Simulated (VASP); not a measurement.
# CdPd (P4/mmm) in VASP: single point with r2SCAN

Aim: the single point of CdPd with r2SCAN.

Everything below comes from runs of VASP 6.6.1. Logs are shortened: lines on timing, memory, paths and dates and some standing lists are left out, and cuts for length are marked.

**1. The cell of the first run**

The structure is tetragonal, space group P4/mmm (No. 123). The conventional cell has a = 3.049 Å, b = 3.049 Å, c = 3.657 Å, α = 90.00°, β = 90.00°, γ = 90.00°. Within 3.7 Å of Cd (site symmetry 4/mmm) lie 8 Pd at 2.83 Å and 6 Cd at 3.05 to 3.66 Å. Pd (site symmetry 4/mmm) has 8 Cd at 2.83 Å and 6 Pd at 3.05 to 3.66 Å within 3.7 Å.

**2. Single point, r2SCAN**

Contents of POSCAR:

```
CdPd
1.0
    3.0489895700      0.0000000000      0.0000000000
    0.0000000000      3.0489895700      0.0000000000
    0.0000000000      0.0000000000      3.6566525100
Cd Pd
1 1
Direct
    0.0000000000      0.0000000000      0.0000000000
    0.5000000000      0.5000000000      0.5000000000
```

Contents of INCAR.step1:

```
PREC = Accurate ; ENCUT = 550
ISMEAR = -1 ; SIGMA = 0.1
LREAL = F ; LASPH = T
NELM = 120 ; NBANDS = 18
GGA = PE ; ALGO = Normal
EDIFF = 1E-5 ; LWAVE = T
LCHARG = F ; GGA_COMPAT = F
```

Contents of INCAR.step2:

```
PREC = Accurate ; ENCUT = 550
EDIFF = 1E-6 ; ISMEAR = -1
SIGMA = 0.1 ; LREAL = F
LASPH = T ; NELM = 120
ALGO = Normal ; ISIF = 2
LWAVE = F ; LCHARG = T
METAGGA = R2SCAN ; LMIXTAU = T
LELF = T ; LVHAR = T
NBANDS = 18 ; ISTART = 1
GGA_COMPAT = F
```

Contents of KPOINTS:

```
Automatic mesh
0
Gamma
  11 11 9
```

Potentials or basis: VASP PAW PBE potentials, release 64 (Cd, Pd).

The run is started by

```console
> cat potpaw_PBE.64/Cd/POTCAR potpaw_PBE.64/Pd/POTCAR > POTCAR
> cp INCAR.step1 INCAR
> mpirun -np 1 vasp_std > vasp.out
> cp INCAR.step2 INCAR
> mpirun -np 1 vasp_std > vasp.out
```

OUTCAR:

```text
PREC = Accurate
   ENCUT = 550
   EDIFF = 1E-6
   ISMEAR = -1
   LREAL = F
   LASPH = T
   NELM = 120
   ISIF = 2
   METAGGA = R2SCAN
   ISTART = 1

 ion  position               nearest neighbor table
   1  0.000  0.000  0.000-   2 2.83   2 2.83   2 2.83   2 2.83   2 2.83   2 2.83   2 2.83   2 2.83

   2  0.500  0.500  0.500-   1 2.83   1 2.83   1 2.83   1 2.83   1 2.83   1 2.83   1 2.83   1 2.83

  LATTYP: Found a simple tetragonal cell.
 ALAT       =     3.0489895700
 C/A-ratio  =     1.1992997765

  Lattice vectors:

 A1 = (   3.0489895700,   0.0000000000,   0.0000000000)
 A2 = (   0.0000000000,   3.0489895700,   0.0000000000)
 A3 = (   0.0000000000,   0.0000000000,   3.6566525100)

Analysis of symmetry for initial positions (statically):
=====================================================================
 Subroutine PRICEL returns:
 Original cell was already a primitive cell.

 Routine SETGRP: Setting up the symmetry group for a
 simple tetragonal supercell.

 Subroutine GETGRP returns: Found 16 space group operations
 (whereof 16 operations were pure point group operations)
 out of a pool of 16 trial point group operations.

The static configuration has the point symmetry D_4h.

Analysis of symmetry for dynamics (positions and initial velocities):
=====================================================================
 Subroutine PRICEL returns:
 Original cell was already a primitive cell.

 Routine SETGRP: Setting up the symmetry group for a
 simple tetragonal supercell.

 Subroutine GETGRP returns: Found 16 space group operations
 (whereof 16 operations were pure point group operations)
 out of a pool of 16 trial point group operations.

The dynamic configuration has the point symmetry D_4h.

 Subroutine INISYM returns: Found 16 space group operations
 (whereof 16 operations are pure point group operations),
 and found     1 'primitive' translations

----------------------------------------------------------------------------------------

                                     Primitive cell

  volume of cell :      33.9935

  direct lattice vectors                    reciprocal lattice vectors
     3.048989570  0.000000000  0.000000000     0.327977508  0.000000000  0.000000000
     0.000000000  3.048989570  0.000000000     0.000000000  0.327977508  0.000000000
     0.000000000  0.000000000  3.656652510     0.000000000  0.000000000  0.273474167

  length of vectors
     3.048989570  3.048989570  3.656652510     0.327977508  0.327977508  0.273474167

  position of ions in fractional coordinates (direct lattice)
     0.000000000  0.000000000  0.000000000
     0.500000000  0.500000000  0.500000000

  ion indices of the primitive-cell ions
   primitive index   ion index
                 1           1
                 2           2

----------------------------------------------------------------------------------------

 KPOINTS: Automatic mesh

Automatic generation of k-mesh.
 Grid dimensions read from file:
 generate k-points for:   11   11    9

 Generating k-lattice:

  Cartesian coordinates                     Fractional coordinates (reciprocal lattice)
     0.029816137  0.000000000  0.000000000     0.090909091  0.000000000  0.000000000
     0.000000000  0.029816137  0.000000000     0.000000000  0.090909091  0.000000000
     0.000000000  0.000000000  0.030386019     0.000000000  0.000000000  0.111111111

  Length of vectors
     0.029816137  0.029816137  0.030386019

  Shift w.r.t. Gamma in fractional coordinates (k-lattice)
     0.000000000  0.000000000  0.000000000

 Subroutine IBZKPT returns following result:
 ===========================================

 Found    105 irreducible k-points:

 Following reciprocal coordinates:
            Coordinates               Weight
  0.000000  0.000000  0.000000      1.000000
  0.090909  0.000000  0.000000      4.000000
  0.181818  0.000000  0.000000      4.000000
  0.272727  0.000000  0.000000      4.000000
  0.363636  0.000000  0.000000      4.000000
  0.454545  0.000000  0.000000      4.000000
[... 16 lines left out ...]
  0.090909  0.000000  0.111111      8.000000
  0.181818  0.000000  0.111111      8.000000
 [... further k-points ...]
   k-points           NKPTS =    105   k-points in BZ     NKDIM =    105   number of bands    NBANDS=     18
   number of dos      NEDOS =    301   number of ions     NIONS =      2
   total plane-waves  NPLWV =  16128
   dimension x,y,z NGX =    24 NGY =   24 NGZ =   28
   dimension x,y,z NGXF=    48 NGYF=   48 NGZF=   56
   ions per type =               1   1
   NGX,Y,Z   is equivalent  to a cutoff of  13.09, 13.09, 12.73 a.u.
   NGXF,Y,Z  is equivalent  to a cutoff of  26.17, 26.17, 25.46 a.u.
 SYSTEM =  unknown system
   PREC   = accura    normal or accurate (medium, high low for compatibility)
   ISTART =      1    job   : 0-new  1-cont  2-samecut
   ICHARG =      0    charge: 1-file 2-atom 10-const
   ISPIN  =      1    spin polarized calculation?
   LNONCOLLINEAR =      F non collinear calculations
   LSORBIT =      F    spin-orbit coupling
   LASPH  =      T    aspherical Exc in radial PAW
   ENCUT  =  550.0 eV  40.42 Ry    6.36 a.u.   5.83  5.83  6.99*2*pi/ulx,y,z
   NELM   =    120;   NELMIN=  2; NELMDL=  0     # of ELM steps
   EDIFF  = 0.1E-05   stopping-criterion for ELM
   LREAL  =      F    real-space projection
   EDIFFG = 0.1E-04   stopping-criterion for IOM
   NSW    =      0    number of steps for IOM
   IBRION =     -1    ionic relax: 0-MD 1-quasi-New 2-CG
   NFREE  =      0    steps in history (QN), initial steepest desc. (CG)
   ISIF   =      2    stress and relaxation
   ISYM   =      2    0-nonsym 1-usesym 2-fastsym
   POTIM  = 0.5000    time-step for ionic-motion
   TEBEG  =    0.0;   TEEND  =   0.0 temperature during run
   PSTRESS=    0.0 pullay stress
   NELECT =      22.0000    total number of electrons
   NUPDOWN=      -1.0000    fix difference up-down
   EMIN   =  10.00;   EMAX   =-10.00  energy-range for DOS
   EFERMI =   0.00;   METHOD = LEGACY
   ISMEAR =    -1;   SIGMA  =   0.10  broadening in eV -4-tet -1-fermi 0-gaus
   EFERMI_NEDOS =   21; number of points for ismear=-14 and -15
   IALGO  =     38    algorithm
   IMIX   =      4    mixing-type and parameters
     AMIX     =   0.40;   BMIX     =  1.00
     AMIX_MAG =   1.60;   BMIX_MAG =  1.00
  volume/ion in A,a.u.               =      17.00       114.70
  Fermi-wavevector in a.u.,A,eV,Ry     =   1.416067  2.675979 27.283033  2.005246
  Thomas-Fermi vector in A             =   2.537440
   LORBIT       =      0    0 simple, 1 ext, 2 COOP (PROOUT), +10 PAW based schemes
   METAGGA = R2SCAN    functional components
   LHFCALC =     F    Hartree Fock is set to
   AEXX    =    0.0000 exact exchange contribution
   IVDW    =     0    specifies the selected vdW correction
   LEPSILON=     F    determine dielectric tensor
   LRPA    =     F    only Hartree local field effects (RPA)
 non-spin polarized calculation
  energy-cutoff  :      550.00
  volume of cell :       33.99
 maximum number of plane-waves:      1020
 NGX is ok and might be reduce to    24
   NGX = 11   NGY = 11   NGZ = 13

 number of electron      21.9999994 magnetization

 Free energy of the ion-electron system (eV)
  ---------------------------------------------------
  ext. energy  EPLUGINS =         0.00000000
  ---------------------------------------------------
  free energy    TOTEN  =       -43.94956159 eV

  energy without entropy =      -43.93475713  energy(sigma->0) =      -43.94215936

 E-fermi :   6.1421     XC(G=0): -13.1940

 val. band max:        6.1113797948   @ k =   0.4545   0.0909   0.4444
 cond. band min:       6.1593772374   @ k =   0.4545   0.0000   0.3333
 fundamental gap:      0.0479974426
 Fermi energy:         6.1421124886

 k-point     1 :       0.0000    0.0000    0.0000
  band No.  band energies     occupation
      1      -3.7088      2.00000
      2      -3.5084      2.00000
      3      -2.6778      2.00000
      4      -2.6778      2.00000
      5      -2.5976      2.00000
      6      -2.4570      2.00000
[... 10 lines left out ...]
     17      21.3707      0.00000
     18      23.1517      0.00000

 k-point     2 :       0.0909    0.0000    0.0000
  band No.  band energies     occupation
      1      -3.6617      2.00000
      2      -3.4543      2.00000
      3      -2.7099      2.00000
      4      -2.6656      2.00000
      5      -2.4852      2.00000
      6      -2.4472      2.00000
[... 10 lines left out ...]
     17      22.5764      0.00000
     18      23.1922      0.00000

 k-point     3 :       0.1818    0.0000    0.0000
  band No.  band energies     occupation
      1      -3.5679      2.00000
      2      -3.2906      2.00000
      3      -2.7951      2.00000
      4      -2.6326      2.00000
      5      -2.5601      2.00000
      6      -1.9813      2.00000
[... 10 lines left out ...]
     17      22.9211      0.00000
     18      23.4117      0.00000

 k-point     4 :       0.2727    0.0000    0.0000
  band No.  band energies     occupation
      1      -3.4733      2.00000
      2      -3.0705      2.00000
      3      -2.9043      2.00000
      4      -2.6565      2.00000
      5      -2.5887      2.00000
      6      -1.1948      2.00000
[... 375 lines left out ...]
      4      -2.6747      2.00000
      5      -2.4520      2.00000
      6      -2.4186      2.00000
[... 10 lines left out ...]
     17      21.3430      0.00000
     18      23.1919      0.00000

 k-point    23 :       0.0909    0.0000    0.1111
  band No.  band energies     occupation
      1      -3.6480      2.00000
      2      -3.4185      2.00000
      3      -2.7289      2.00000
      4      -2.6663      2.00000
      5      -2.4804      2.00000
      6      -2.2511      2.00000
[... 10 lines left out ...]
     17      22.4560      0.00000
     18      23.1077      0.00000

 k-point    24 :       0.1818    0.0000    0.1111
  band No.  band energies     occupation
      1      -3.5569      2.00000
      2      -3.2521      2.00000
      3      -2.8344      2.00000
      4      -2.6475      2.00000
      5      -2.5517      2.00000
      6      -1.7805      2.00000
[... 10 lines left out ...]
     17      21.8074      0.00000
     18      23.8794      0.00000

 [... further k-points ...]

------------------------ aborting loop because EDIFF is reached ----------------------------------------

  FORCE on cell =-STRESS in cart. coord.  units (eV):
  Direction    XX          YY          ZZ          XY          YZ          ZX
  --------------------------------------------------------------------------------------
  -------------------------------------------------------------------------------------
  Total        0.0561135      0.0561135      0.1507097      0.0000000      0.0000000      0.0000000
  in kB        2.6447356      2.6447356      7.1032346      0.0000000      0.0000000      0.0000000
  external PRESSURE =       4.1309019 kB  Pullay stress =       0.0000000 kB

 VOLUME and BASIS-vectors are now :
 -----------------------------------------------------------------------------
  energy-cutoff  :      550.00
  volume of cell :       33.99
      direct lattice vectors                 reciprocal lattice vectors
     3.048989570  0.000000000  0.000000000     0.327977508  0.000000000  0.000000000
     0.000000000  3.048989570  0.000000000     0.000000000  0.327977508  0.000000000
     0.000000000  0.000000000  3.656652510     0.000000000  0.000000000  0.273474167

 POSITION                                       TOTAL-FORCE (eV/Angst)
 -----------------------------------------------------------------------------------
      0.00000      0.00000      0.00000         0.000000      0.000000      0.000000
      1.52449      1.52449      1.82833         0.000000      0.000000      0.000000
 -----------------------------------------------------------------------------------
    total drift:                                0.000000      0.000000     -0.000000

  FREE ENERGIE OF THE ION-ELECTRON SYSTEM (eV)
  ---------------------------------------------------
  free  energy   TOTEN  =       -43.9495615914 eV

  energy  without entropy=      -43.9347571325  energy(sigma->0) =      -43.94215936
```

It took 2.3 min on 1 thread of Intel Xeon 8481C, shared host; peak memory 0.21 GiB.

What came out:

- Free energy: -43.9496 eV
- Pressure: 0.4 GPa
- Band gap on the k mesh: zero (bands 11 and 12 overlap by 5.31 eV)

Levels at points of the mesh, in eV from the Fermi level:
```
           k point  band 7  band 8  band 9  band 10  band 11  band 12  band 13  band 14  band 15  band 16
(0.00, 0.00, 0.00)   -3.66   -3.31   -1.88    -1.88    -1.60     3.31     8.57     8.57     9.45    14.85
```

Caveat: the PAW data sets were made with another functional, which shifts forces and pressure a little.

The gap in the log of VASP goes by the Fermi energy; the results here count the filled bands.